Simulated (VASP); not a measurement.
# ScHg (Pm-3m) in VASP: relaxation of cell and atoms with PBEsol

Aim: the relaxation of cell and atoms of ScHg with PBEsol.

All numbers are computed with VASP 6.6.1; they aren't measurements. Logs are shortened: lines on timing, memory, paths and dates and some standing lists are left out, and cuts for length are marked.

### 1 The cell of the first run

Symmetry: Pm-3m, No. 221, cubic system. Conventional cell: a = 3.480 Å, b = 3.480 Å, c = 3.480 Å, α = 90.00°, β = 90.00°, γ = 90.00°. Sc (site symmetry m-3m) has 8 Hg at 3.01 Å and 6 Sc at 3.48 Å within 4.0 Å. Hg (site symmetry m-3m) has 8 Sc at 3.01 Å and 6 Hg at 3.48 Å within 4.0 Å.

### 2 Relaxation of cell and atoms, PBEsol

Contents of INCAR:

```
PREC = Accurate ; ENCUT = 600
EDIFF = 1E-6 ; ISMEAR = -1
SIGMA = 0.05 ; LREAL = F
LASPH = T ; NELM = 100
ALGO = Normal ; ISIF = 3
LWAVE = F ; LCHARG = F
GGA = PS ; IBRION = 2
NSW = 80 ; EDIFFG = -0.03
```

Contents of KPOINTS:

```
Automatic mesh
0
Gamma
  13 13 13
```

Contents of POSCAR:

```
ScHg
1.0
    3.4800000000      0.0000000000      0.0000000000
    0.0000000000      3.4800000000      0.0000000000
    0.0000000000      0.0000000000      3.4800000000
Sc Hg
1 1
Direct
    0.5000000000      0.5000000000      0.5000000000
    0.0000000000      0.0000000000      0.0000000000
```

Potentials or basis: VASP PAW PBE potentials, release 64 (Sc_sv, Hg).

The run is started by

```bash
$ cat potpaw_PBE.64/Sc_sv/POTCAR potpaw_PBE.64/Hg/POTCAR > POTCAR
$ mpirun -np 1 vasp_std > vasp.out
```

OUTCAR:

```text
PREC = Accurate
   ENCUT = 600
   EDIFF = 1E-6
   ISMEAR = -1
   LREAL = F
   LASPH = T
   NELM = 100
   ISIF = 3
   GGA = PS
   IBRION = 2
   NSW = 80
   EDIFFG = -0.03

 ion  position               nearest neighbor table
   1  0.500  0.500  0.500-   2 3.01   2 3.01   2 3.01   2 3.01   2 3.01   2 3.01   2 3.01   2 3.01

   2  0.000  0.000  0.000-   1 3.01   1 3.01   1 3.01   1 3.01   1 3.01   1 3.01   1 3.01   1 3.01

  LATTYP: Found a simple cubic cell.
 ALAT       =     3.4800000000

  Lattice vectors:

 A1 = (   3.4800000000,   0.0000000000,   0.0000000000)
 A2 = (   0.0000000000,   3.4800000000,   0.0000000000)
 A3 = (   0.0000000000,   0.0000000000,   3.4800000000)

Analysis of symmetry for initial positions (statically):
=====================================================================
 Subroutine PRICEL returns:
 Original cell was already a primitive cell.

 Routine SETGRP: Setting up the symmetry group for a
 simple cubic supercell.

 Subroutine GETGRP returns: Found 48 space group operations
 (whereof 48 operations were pure point group operations)
 out of a pool of 48 trial point group operations.

The static configuration has the point symmetry O_h .

Analysis of symmetry for dynamics (positions and initial velocities):
=====================================================================
 Subroutine PRICEL returns:
 Original cell was already a primitive cell.

 Routine SETGRP: Setting up the symmetry group for a
 simple cubic supercell.

 Subroutine GETGRP returns: Found 48 space group operations
 (whereof 48 operations were pure point group operations)
 out of a pool of 48 trial point group operations.

The dynamic configuration has the point symmetry O_h .

 Subroutine INISYM returns: Found 48 space group operations
 (whereof 48 operations are pure point group operations),
 and found     1 'primitive' translations

----------------------------------------------------------------------------------------

                                     Primitive cell

  volume of cell :      42.1442

  direct lattice vectors                    reciprocal lattice vectors
     3.480000000  0.000000000  0.000000000     0.287356322  0.000000000  0.000000000
     0.000000000  3.480000000  0.000000000     0.000000000  0.287356322  0.000000000
     0.000000000  0.000000000  3.480000000     0.000000000  0.000000000  0.287356322

  length of vectors
     3.480000000  3.480000000  3.480000000     0.287356322  0.287356322  0.287356322

  position of ions in fractional coordinates (direct lattice)
     0.500000000  0.500000000  0.500000000
     0.000000000  0.000000000  0.000000000

  ion indices of the primitive-cell ions
   primitive index   ion index
                 1           1
                 2           2

----------------------------------------------------------------------------------------

 KPOINTS: Automatic mesh

Automatic generation of k-mesh.
 Grid dimensions read from file:
 generate k-points for:   13   13   13

 Generating k-lattice:

  Cartesian coordinates                     Fractional coordinates (reciprocal lattice)
     0.022104332  0.000000000  0.000000000     0.076923077  0.000000000  0.000000000
     0.000000000  0.022104332  0.000000000     0.000000000  0.076923077  0.000000000
     0.000000000  0.000000000  0.022104332     0.000000000  0.000000000  0.076923077

  Length of vectors
     0.022104332  0.022104332  0.022104332

  Shift w.r.t. Gamma in fractional coordinates (k-lattice)
     0.000000000  0.000000000  0.000000000

 Subroutine IBZKPT returns following result:
 ===========================================

 Found     84 irreducible k-points:

 Following reciprocal coordinates:
            Coordinates               Weight
  0.000000  0.000000  0.000000      1.000000
  0.076923  0.000000  0.000000      6.000000
  0.153846  0.000000  0.000000      6.000000
  0.230769  0.000000  0.000000      6.000000
  0.307692  0.000000  0.000000      6.000000
  0.384615  0.000000  0.000000      6.000000
[... 16 lines left out ...]
  0.307692  0.307692  0.000000     12.000000
  0.384615  0.307692  0.000000     24.000000
 [... further k-points ...]
   k-points           NKPTS =     84   k-points in BZ     NKDIM =     84   number of bands    NBANDS=     15
   number of dos      NEDOS =    301   number of ions     NIONS =      2
   total plane-waves  NPLWV =  21952
   dimension x,y,z NGX =    28 NGY =   28 NGZ =   28
   dimension x,y,z NGXF=    56 NGYF=   56 NGZF=   56
   ions per type =               1   1
   NGX,Y,Z   is equivalent  to a cutoff of  13.38, 13.38, 13.38 a.u.
   NGXF,Y,Z  is equivalent  to a cutoff of  26.75, 26.75, 26.75 a.u.
 SYSTEM =  unknown system
   PREC   = accura    normal or accurate (medium, high low for compatibility)
   ISTART =      0    job   : 0-new  1-cont  2-samecut
   ICHARG =      2    charge: 1-file 2-atom 10-const
   ISPIN  =      1    spin polarized calculation?
   LNONCOLLINEAR =      F non collinear calculations
   LSORBIT =      F    spin-orbit coupling
   LASPH  =      T    aspherical Exc in radial PAW
   ENCUT  =  600.0 eV  44.10 Ry    6.64 a.u.   6.95  6.95  6.95*2*pi/ulx,y,z
   NELM   =    100;   NELMIN=  2; NELMDL= -5     # of ELM steps
   EDIFF  = 0.1E-05   stopping-criterion for ELM
   LREAL  =      F    real-space projection
   EDIFFG = -.3E-01   stopping-criterion for IOM
   NSW    =     80    number of steps for IOM
   IBRION =      2    ionic relax: 0-MD 1-quasi-New 2-CG
   NFREE  =      1    steps in history (QN), initial steepest desc. (CG)
   ISIF   =      3    stress and relaxation
   ISYM   =      2    0-nonsym 1-usesym 2-fastsym
   POTIM  = 0.5000    time-step for ionic-motion
   TEBEG  =    0.0;   TEEND  =   0.0 temperature during run
   PSTRESS=    0.0 pullay stress
   NELECT =      23.0000    total number of electrons
   NUPDOWN=      -1.0000    fix difference up-down
   EMIN   =  10.00;   EMAX   =-10.00  energy-range for DOS
   EFERMI =   0.00;   METHOD = LEGACY
   ISMEAR =    -1;   SIGMA  =   0.05  broadening in eV -4-tet -1-fermi 0-gaus
   EFERMI_NEDOS =   21; number of points for ismear=-14 and -15
   IALGO  =     38    algorithm
   IMIX   =      4    mixing-type and parameters
     AMIX     =   0.40;   BMIX     =  1.00
     AMIX_MAG =   1.60;   BMIX_MAG =  1.00
  volume/ion in A,a.u.               =      21.07       142.20
  Fermi-wavevector in a.u.,A,eV,Ry     =   1.337842  2.528155 24.352000  1.789822
  Thomas-Fermi vector in A             =   2.466359
   LORBIT       =      0    0 simple, 1 ext, 2 COOP (PROOUT), +10 PAW based schemes
   GGA     = PS    functional components
   LHFCALC =     F    Hartree Fock is set to
   AEXX    =    0.0000 exact exchange contribution
   IVDW    =     0    specifies the selected vdW correction
   LEPSILON=     F    determine dielectric tensor
   LRPA    =     F    only Hartree local field effects (RPA)
 conjugate gradient relaxation of ions
 non-spin polarized calculation
  energy-cutoff  :      600.00
  volume of cell :       42.14
 maximum number of plane-waves:      1423
 NGX is ok and might be reduce to    28
   NGX = 13   NGY = 13   NGZ = 13

--------------------------------------- Ionic step        1  -------------------------------------------

 number of electron      22.9999996 magnetization

 Free energy of the ion-electron system (eV)
  ---------------------------------------------------
  ext. energy  EPLUGINS =         0.00000000
  ---------------------------------------------------
  free energy    TOTEN  =        -8.26448990 eV

  energy without entropy =       -8.24648126  energy(sigma->0) =       -8.25548558

------------------------ aborting loop because EDIFF is reached ----------------------------------------

  FORCE on cell =-STRESS in cart. coord.  units (eV):
  Direction    XX          YY          ZZ          XY          YZ          ZX
  --------------------------------------------------------------------------------------
  -------------------------------------------------------------------------------------
  Total       -0.1756859     -0.1756859     -0.1756859      0.0000000      0.0000000      0.0000000
  in kB       -6.6789751     -6.6789751     -6.6789751      0.0000000      0.0000000      0.0000000
  external PRESSURE =      -6.6789751 kB  Pullay stress =       0.0000000 kB
[... 21 lines left out ...]
  energy  without entropy=       -8.2464812623  energy(sigma->0) =       -8.25548558

--------------------------------------- Ionic step        2  -------------------------------------------

 number of electron      22.9999994 magnetization

 E-fermi :   4.5345     XC(G=0): -11.2414

 val. band max:        4.5262716399   @ k =   0.3077   0.2308   0.0769
 cond. band min:       4.5398733829   @ k =   0.3846   0.0000   0.0000
 fundamental gap:      0.0136017430
 Fermi energy:         4.5345362088

 k-point     1 :       0.0000    0.0000    0.0000
  band No.  band energies     occupation
      1     -45.3281      2.00000
      2     -23.9882      2.00000
      3     -23.9882      2.00000
      4     -23.9882      2.00000
      5      -4.1730      2.00000
      6      -3.5199      2.00000
      7      -3.5199      2.00000
      8      -2.6478      2.00000
      9      -2.6478      2.00000
     10      -2.6478      2.00000
     11       4.8511      0.00355
     12       4.8511      0.00355
     13       7.0379      0.00000
     14       7.0379      0.00000
     15       7.0379      0.00000
[... 447 lines left out ...]
  energy  without entropy=       -8.2467932152  energy(sigma->0) =       -8.25582169

--------------------------------------- Ionic step        3  -------------------------------------------

 number of electron      22.9999995 magnetization

 Free energy of the ion-electron system (eV)
  ---------------------------------------------------
  ext. energy  EPLUGINS =         0.00000000
  ---------------------------------------------------
  free energy    TOTEN  =        -8.26515464 eV

  energy without entropy =       -8.24712095  energy(sigma->0) =       -8.25613779

 E-fermi :   4.4950     XC(G=0): -11.2158

 val. band max:        4.4857026529   @ k =   0.3077   0.2308   0.0769
 cond. band min:       4.5024068421   @ k =   0.3077   0.2308   0.1538
 fundamental gap:      0.0167041892
 Fermi energy:         4.4949681451

 k-point     1 :       0.0000    0.0000    0.0000
  band No.  band energies     occupation
      1     -45.3816      2.00000
      2     -24.0412      2.00000
      3     -24.0412      2.00000
      4     -24.0412      2.00000
      5      -4.1831      2.00000
      6      -3.5368      2.00000
      7      -3.5368      2.00000
      8      -2.6753      2.00000
      9      -2.6753      2.00000
     10      -2.6753      2.00000
     11       4.8088      0.00375
     12       4.8088      0.00375
     13       6.9812      0.00000
     14       6.9812      0.00000
     15       6.9812      0.00000
[... 443 lines left out ...]
  FREE ENERGIE OF THE ION-ELECTRON SYSTEM (eV)
  ---------------------------------------------------
  free  energy   TOTEN  =        -8.2651546388 eV

  energy  without entropy=       -8.2471209477  energy(sigma->0) =       -8.25613779

 reached required accuracy - stopping structural energy minimisation
```

Wall time 99 s (1 thread of Oxide Virtual Turin-like, shared host); peak memory 0.19 GiB.

What came out:

```
Free energy                           : -8.2652 eV
Relaxed volume                        : 20.91 Å³/atom
Relaxed cell                          : a = 3.471 Å, b = 3.471 Å, c = 3.471 Å, α = 90.00°, β = 90.00°, γ = 90.00°
Space group after relaxing (to 0.1 Å) : Pm-3m (No. 221)
Energy gained by relaxing             : 0.3 meV/atom
Ionic steps                           : 3
Pressure after relaxing               : 0.0 GPa
Band gap on the k mesh                : zero (an odd number of electrons rules out a gap without spin polarisation)
```

Step by step:
```
step  energy change (eV)  largest force (eV/Å)  pressure (GPa)  volume (Å³)
   1              0.0000                0.0000           -0.67        42.14
   2             -0.0004                0.0000            0.48        41.61
   3             -0.0007                0.0000            0.00        41.82
```

Final structure:
```
Sc Hg
1.0
     3.47117    0.00000    0.00000
     0.00000    3.47117    0.00000
     0.00000    0.00000    3.47117
Sc Hg
1 1
Direct
  0.50000 0.50000 0.50000
  0.00000 0.00000 0.00000
```

Caveat: the PAW data sets were made with another functional, which shifts forces and pressure a little; spin-orbit coupling is left out, which moves the levels of the heavy elements.
